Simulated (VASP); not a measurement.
# LaFePO (P4/nmm) in VASP: single point with PBEsol

Aim: the single point of LaFePO with PBEsol.

Everything below comes from runs of VASP 6.6.1. Logs are shortened: lines on timing, memory, paths and dates and some standing lists are left out, and cuts for length are marked.

## 1. The cell of the first run

Symmetry: P4/nmm, No. 129, tetragonal system. The conventional cell has a = 3.963 Å, b = 3.963 Å, c = 8.512 Å, α = 90.00°, β = 90.00°, γ = 90.00°. Within 3.0 Å of La (site symmetry 4mm) lie 4 O at 2.29 Å. Fe (site symmetry -4m2) has 4 P at 2.43 Å and 4 Fe at 2.80 Å within 3.2 Å. Within 3.3 Å of P (site symmetry 4mm) lie 4 Fe at 2.43 Å and 4 La at 3.27 Å. O (site symmetry -4m2) has 4 La at 2.29 Å and 4 O at 2.80 Å within 3.0 Å.

## 2. Single point, PBEsol, collinear spin, ferromagnetic start

INCAR reads:

```
  PREC = Accurate
  ENCUT = 520
  EDIFF = 1E-7
  ISMEAR = 0
  SIGMA = 0.1
  LREAL = F
  LASPH = T
  NELM = 150
  ALGO = Normal
  ISIF = 2
  LWAVE = F
  LCHARG = F
  ISPIN = 2
  MAGMOM = 0 0 4 4 0 0 0 0
  LORBIT = 11
  LMAXMIX = 6
  GGA = PS
  NBANDS = 44
```

KPOINTS reads:

```
regular mesh
0
Gamma
  4 4 2
```

POSCAR reads:

```
LaFePO
1.0
    3.9630000000      0.0000000000      0.0000000000
    0.0000000000      3.9630000000      0.0000000000
    0.0000000000      0.0000000000      8.5120000000
La Fe P O
2 2 2 2
Direct
    0.5000000000      0.0000000000      0.1351510000
    0.0000000000      0.5000000000      0.8648490000
    0.0000000000      0.0000000000      0.5000000000
    0.5000000000      0.5000000000      0.5000000000
    0.5000000000      0.0000000000      0.6657530000
    0.0000000000      0.5000000000      0.3342470000
    0.0000000000      0.0000000000      0.0000000000
    0.5000000000      0.5000000000      0.0000000000
```

Potentials or basis: VASP PAW PBE potentials, release 64 (La, Fe, P, O).

Started as:

```console
$ cat potpaw_PBE.64/La/POTCAR potpaw_PBE.64/Fe/POTCAR potpaw_PBE.64/P/POTCAR potpaw_PBE.64/O/POTCAR > POTCAR
$ mpirun -np 1 vasp_std > vasp.out
```

OUTCAR:

```text
PREC = Accurate
   ENCUT = 520
   EDIFF = 1E-7
   ISMEAR = 0
   LREAL = F
   LASPH = T
   NELM = 150
   ISIF = 2
   ISPIN = 2
   LORBIT = 11
   GGA = PS

 ion  position               nearest neighbor table
   1  0.500  0.000  0.135-   7 2.29   8 2.29   8 2.29   7 2.29   6 3.27   6 3.27   6 3.27   6 3.27
                             2 3.63   2 3.63   2 3.63   2 3.63
   2  0.000  0.500  0.865-   7 2.29   8 2.29   7 2.29   8 2.29   5 3.27   5 3.27   5 3.27   5 3.27
                             1 3.63   1 3.63   1 3.63   1 3.63
   3  0.000  0.000  0.500-   5 2.43   6 2.43   6 2.43   5 2.43   4 2.80   4 2.80   4 2.80   4 2.80

   4  0.500  0.500  0.500-   5 2.43   6 2.43   5 2.43   6 2.43   3 2.80   3 2.80   3 2.80   3 2.80

   5  0.500  0.000  0.666-   3 2.43   4 2.43   4 2.43   3 2.43   2 3.27   2 3.27   2 3.27   2 3.27

   6  0.000  0.500  0.334-   3 2.43   4 2.43   3 2.43   4 2.43   1 3.27   1 3.27   1 3.27   1 3.27

   7  0.000  0.000  0.000-   1 2.29   2 2.29   2 2.29   1 2.29
   8  0.500  0.500  0.000-   1 2.29   2 2.29   1 2.29   2 2.29

  LATTYP: Found a simple tetragonal cell.
 ALAT       =     3.9630000000
 C/A-ratio  =     2.1478677769

  Lattice vectors:

 A1 = (   3.9630000000,   0.0000000000,   0.0000000000)
 A2 = (   0.0000000000,   3.9630000000,   0.0000000000)
 A3 = (   0.0000000000,   0.0000000000,   8.5120000000)

Analysis of symmetry for initial positions (statically):
=====================================================================
 Subroutine PRICEL returns:
 Original cell was already a primitive cell.

 Routine SETGRP: Setting up the symmetry group for a
 simple tetragonal supercell.

 Subroutine GETGRP returns: Found 16 space group operations
 (whereof  8 operations were pure point group operations)
 out of a pool of 16 trial point group operations.

The static configuration has the point symmetry D_2d.
 The point group associated with its full space group is D_4h.

Analysis of symmetry for dynamics (positions and initial velocities):
=====================================================================
 Subroutine PRICEL returns:
 Original cell was already a primitive cell.

 Routine SETGRP: Setting up the symmetry group for a
 simple tetragonal supercell.

 Subroutine GETGRP returns: Found 16 space group operations
 (whereof  8 operations were pure point group operations)
 out of a pool of 16 trial point group operations.

The dynamic configuration has the point symmetry D_2d.
 The point group associated with its full space group is D_4h.

Analysis of structural, dynamic, and magnetic symmetry:
=====================================================================
 Subroutine PRICEL returns:
 Original cell was already a primitive cell.

 Routine SETGRP: Setting up the symmetry group for a
 simple tetragonal supercell.

 Subroutine GETGRP returns: Found 16 space group operations
 (whereof  8 operations were pure point group operations)
 out of a pool of 16 trial point group operations.

The overall configuration has the point symmetry D_2d.
 The point group associated with its full space group is D_4h.

 Subroutine INISYM returns: Found 16 space group operations
 (whereof  8 operations are pure point group operations),
 and found     1 'primitive' translations

----------------------------------------------------------------------------------------

                                     Primitive cell

  volume of cell :     133.6841

  direct lattice vectors                    reciprocal lattice vectors
     3.963000000  0.000000000  0.000000000     0.252334090  0.000000000  0.000000000
     0.000000000  3.963000000  0.000000000     0.000000000  0.252334090  0.000000000
     0.000000000  0.000000000  8.512000000     0.000000000  0.000000000  0.117481203

  length of vectors
     3.963000000  3.963000000  8.512000000     0.252334090  0.252334090  0.117481203

  position of ions in fractional coordinates (direct lattice)
     0.500000000  0.000000000  0.135151000
     0.000000000  0.500000000  0.864849000
[... 63 lines left out ...]
   ions per type =               2   2   2   2
   NGX,Y,Z   is equivalent  to a cutoff of  12.58, 12.58, 12.50 a.u.
   NGXF,Y,Z  is equivalent  to a cutoff of  25.17, 25.17, 25.00 a.u.
 SYSTEM =  unknown system
   PREC   = accura    normal or accurate (medium, high low for compatibility)
   ISTART =      0    job   : 0-new  1-cont  2-samecut
   ICHARG =      2    charge: 1-file 2-atom 10-const
   ISPIN  =      2    spin polarized calculation?
   LNONCOLLINEAR =      F non collinear calculations
   LSORBIT =      F    spin-orbit coupling
   LASPH  =      T    aspherical Exc in radial PAW
   ENCUT  =  520.0 eV  38.22 Ry    6.18 a.u.   7.37  7.37 15.83*2*pi/ulx,y,z
   NELM   =    150;   NELMIN=  2; NELMDL= -5     # of ELM steps
   EDIFF  = 0.1E-06   stopping-criterion for ELM
   LREAL  =      F    real-space projection
   EDIFFG = 0.1E-05   stopping-criterion for IOM
   NSW    =      0    number of steps for IOM
   IBRION =     -1    ionic relax: 0-MD 1-quasi-New 2-CG
   NFREE  =      0    steps in history (QN), initial steepest desc. (CG)
   ISIF   =      2    stress and relaxation
   ISYM   =      2    0-nonsym 1-usesym 2-fastsym
   POTIM  = 0.5000    time-step for ionic-motion
   TEBEG  =    0.0;   TEEND  =   0.0 temperature during run
   PSTRESS=    0.0 pullay stress
   NELECT =      60.0000    total number of electrons
   NUPDOWN=      -1.0000    fix difference up-down
   EMIN   =  10.00;   EMAX   =-10.00  energy-range for DOS
   EFERMI =   0.00;   METHOD = LEGACY
   ISMEAR =     0;   SIGMA  =   0.10  broadening in eV -4-tet -1-fermi 0-gaus
   EFERMI_NEDOS =   21; number of points for ismear=-14 and -15
   IALGO  =     38    algorithm
   IMIX   =      4    mixing-type and parameters
     AMIX     =   0.40;   BMIX     =  1.00
     AMIX_MAG =   1.60;   BMIX_MAG =  1.00
  volume/ion in A,a.u.               =      16.71       112.77
  Fermi-wavevector in a.u.,A,eV,Ry     =   1.253426  2.368631 21.375793  1.571076
  Thomas-Fermi vector in A             =   2.387279
   LORBIT       =     11    0 simple, 1 ext, 2 COOP (PROOUT), +10 PAW based schemes
   GGA     = PS    functional components
   LHFCALC =     F    Hartree Fock is set to
   AEXX    =    0.0000 exact exchange contribution
   IVDW    =     0    specifies the selected vdW correction
   LEPSILON=     F    determine dielectric tensor
   LRPA    =     F    only Hartree local field effects (RPA)
 spin polarized calculation
 Gauss-broadening in eV      SIGMA  =   0.10
  energy-cutoff  :      520.00
  volume of cell :      133.68
 maximum number of plane-waves:      3632
 NGX is ok and might be reduce to    30
   NGX = 15   NGY = 15   NGZ = 31

 number of electron      60.0000013 magnetization       1.3053840

 Free energy of the ion-electron system (eV)
  ---------------------------------------------------
  ext. energy  EPLUGINS =         0.00000000
  ---------------------------------------------------
  free energy    TOTEN  =       -64.95540363 eV

  energy without entropy =      -64.92554316  energy(sigma->0) =      -64.94047340

 E-fermi :   7.4160     XC(G=0): -11.0522

 val. band max:        7.4088805763   @ k =   0.2500   0.0000   0.0000
 cond. band min:       7.4184781252   @ k =   0.2500   0.2500   0.5000
 fundamental gap:      0.0095975488
 Fermi energy:         7.4160185844

 spin component 1

 k-point     1 :       0.0000    0.0000    0.0000
  band No.  band energies     occupation
      1     -24.4776      1.00000
      2     -24.0911      1.00000
      3     -12.2864      1.00000
      4     -11.0985      1.00000
      5      -8.5562      1.00000
      6      -8.5562      1.00000
[... 529 lines left out ...]
     41      11.0387      0.00000
     42      11.0387      0.00000
 Fermi energy:         7.4160185844

 spin component 2

 k-point     1 :       0.0000    0.0000    0.0000
  band No.  band energies     occupation
      1     -24.4798      1.00000
      2     -24.0931      1.00000
      3     -12.2917      1.00000
      4     -11.1043      1.00000
      5      -8.5574      1.00000
      6      -8.5574      1.00000
[... 529 lines left out ...]
     41      11.0375      0.00000
     42      11.0380      0.00000
 [bands above 42 left out]

------------------------ aborting loop because EDIFF is reached ----------------------------------------

  FORCE on cell =-STRESS in cart. coord.  units (eV):
  Direction    XX          YY          ZZ          XY          YZ          ZX
  --------------------------------------------------------------------------------------
  -------------------------------------------------------------------------------------
  Total       -5.3495487     -5.3495487     -5.3925796      0.0000000      0.0000000      0.0000000
  in kB      -64.1132755    -64.1132755    -64.6289932      0.0000000      0.0000000      0.0000000
  external PRESSURE =     -64.2851814 kB  Pullay stress =       0.0000000 kB

 VOLUME and BASIS-vectors are now :
 -----------------------------------------------------------------------------
  energy-cutoff  :      520.00
  volume of cell :      133.68
      direct lattice vectors                 reciprocal lattice vectors
     3.963000000  0.000000000  0.000000000     0.252334090  0.000000000  0.000000000
     0.000000000  3.963000000  0.000000000     0.000000000  0.252334090  0.000000000
     0.000000000  0.000000000  8.512000000     0.000000000  0.000000000  0.117481203

 POSITION                                       TOTAL-FORCE (eV/Angst)
 -----------------------------------------------------------------------------------
      1.98150      0.00000      1.15041         0.000000     -0.000000      1.884494
      0.00000      1.98150      7.36159         0.000000      0.000000     -1.884494
      0.00000      0.00000      4.25600         0.000000     -0.000000      0.000000
      1.98150      1.98150      4.25600        -0.000000      0.000000      0.000000
      1.98150      0.00000      5.66689         0.000000      0.000000     -3.180856
      0.00000      1.98150      2.84511        -0.000000      0.000000      3.180856
      0.00000      0.00000      0.00000         0.000000     -0.000000      0.000000
      1.98150      1.98150      0.00000         0.000000      0.000000      0.000000
 -----------------------------------------------------------------------------------
    total drift:                                0.000000      0.000000      0.000000

  FREE ENERGIE OF THE ION-ELECTRON SYSTEM (eV)
  ---------------------------------------------------
  free  energy   TOTEN  =       -64.9554036300 eV

  energy  without entropy=      -64.9255431648  energy(sigma->0) =      -64.94047340

 total charge

# of ion       s       p       d       f       tot
--------------------------------------------------
    1        2.044   5.671   0.757   0.279   8.752
    2        2.044   5.671   0.757   0.279   8.752
    3        0.365   0.400   6.297   0.000   7.061
    4        0.365   0.400   6.297   0.000   7.061
    5        1.031   1.399   0.000   0.000   2.430
    6        1.031   1.399   0.000   0.000   2.430
    7        1.574   3.490   0.000   0.000   5.064
    8        1.574   3.490   0.000   0.000   5.064
--------------------------------------------------
tot         10.028  21.919  14.109   0.558  46.614

 magnetization (x)

# of ion       s       p       d       f       tot
--------------------------------------------------
    1       -0.000  -0.000  -0.002  -0.001  -0.003
    2       -0.000  -0.000  -0.002  -0.001  -0.003
    3        0.005   0.004   0.734   0.000   0.743
    4        0.005   0.004   0.734   0.000   0.743
    5       -0.002  -0.050   0.000   0.000  -0.051
    6       -0.002  -0.050   0.000   0.000  -0.051
    7       -0.000  -0.003   0.000   0.000  -0.003
    8       -0.000  -0.003   0.000   0.000  -0.003
--------------------------------------------------
tot          0.006  -0.099   1.464  -0.001   1.370
```

It took 4.6 min on 1 thread of AMD EPYC 7R43 (Zen 3), shared host; peak memory 0.32 GiB.

Results:

```
Free energy                                           : -64.9554 eV
Pressure                                              : -6.4 GPa
Largest force                                         : 3.181 eV/Å
Net moment                                            : 1.31 μB per cell
Site moments                                          : La -0.00; Fe +0.74; P -0.05; O -0.00 μB
Valence electrons inside the program's atomic spheres : La 8.75; Fe 7.06; P 2.43; O 5.06
```

Forces in eV/Å, atoms in the order of the input:
```
La   0.000  0.000  1.884
La   0.000  0.000 -1.884
Fe   0.000  0.000  0.000
Fe   0.000  0.000  0.000
P    0.000  0.000 -3.181
P    0.000  0.000  3.181
O    0.000  0.000  0.000
O    0.000  0.000  0.000
```

Levels at points of the mesh, in eV from the Fermi level:
Spin up:
```csv
k point,band 28,band 29,band 30,band 31,band 32,band 33
"(0.00, 0.00, 0.00)",-0.48,-0.29,-0.29,0.24,0.51,1.75
"(0.50, 0.00, 0.00)",-1.30,-0.97,-0.97,0.47,0.47,0.74
"(0.50, 0.50, 0.00)",-1.70,-0.95,-0.95,-0.78,-0.78,0.49
"(0.00, 0.00, 0.50)",-0.48,-0.27,-0.27,0.02,0.24,1.58
"(0.50, 0.00, 0.50)",-1.30,-1.00,-1.00,0.65,0.65,0.82
"(0.50, 0.50, 0.50)",-1.70,-0.95,-0.95,-0.78,-0.78,0.49
```
Spin down:
| k point | band 26 | band 27 | band 28 | band 29 | band 30 | band 31 | band 32 | band 33 |
| --- | --- | --- | --- | --- | --- | --- | --- | --- |
| (0.00, 0.00, 0.00) | -0.72 | -0.47 | 0.37 | 0.42 | 0.42 | 0.55 | 0.79 | 2.15 |
| (0.50, 0.00, 0.00) | -0.84 | -0.58 | -0.58 | -0.48 | -0.48 | 0.87 | 0.87 | 1.11 |
| (0.50, 0.50, 0.00) | -1.32 | -1.24 | -1.24 | -0.26 | -0.26 | 0.10 | 0.10 | 0.94 |
| (0.00, 0.00, 0.50) | -0.60 | -0.33 | 0.14 | 0.37 | 0.43 | 0.43 | 0.79 | 1.76 |
| (0.50, 0.00, 0.50) | -0.86 | -0.58 | -0.58 | -0.51 | -0.51 | 1.02 | 1.02 | 1.20 |
| (0.50, 0.50, 0.50) | -1.32 | -1.29 | -1.29 | -0.26 | -0.26 | 0.10 | 0.10 | 0.94 |

Caveat: the k points lie up to 0.40 Å⁻¹ apart; the PAW data sets were made with another functional, which shifts forces and pressure a little; spin-orbit coupling is left out, which moves the levels of the heavy elements; the run started ferromagnetic, and an antiferromagnetic order may lie lower in energy.
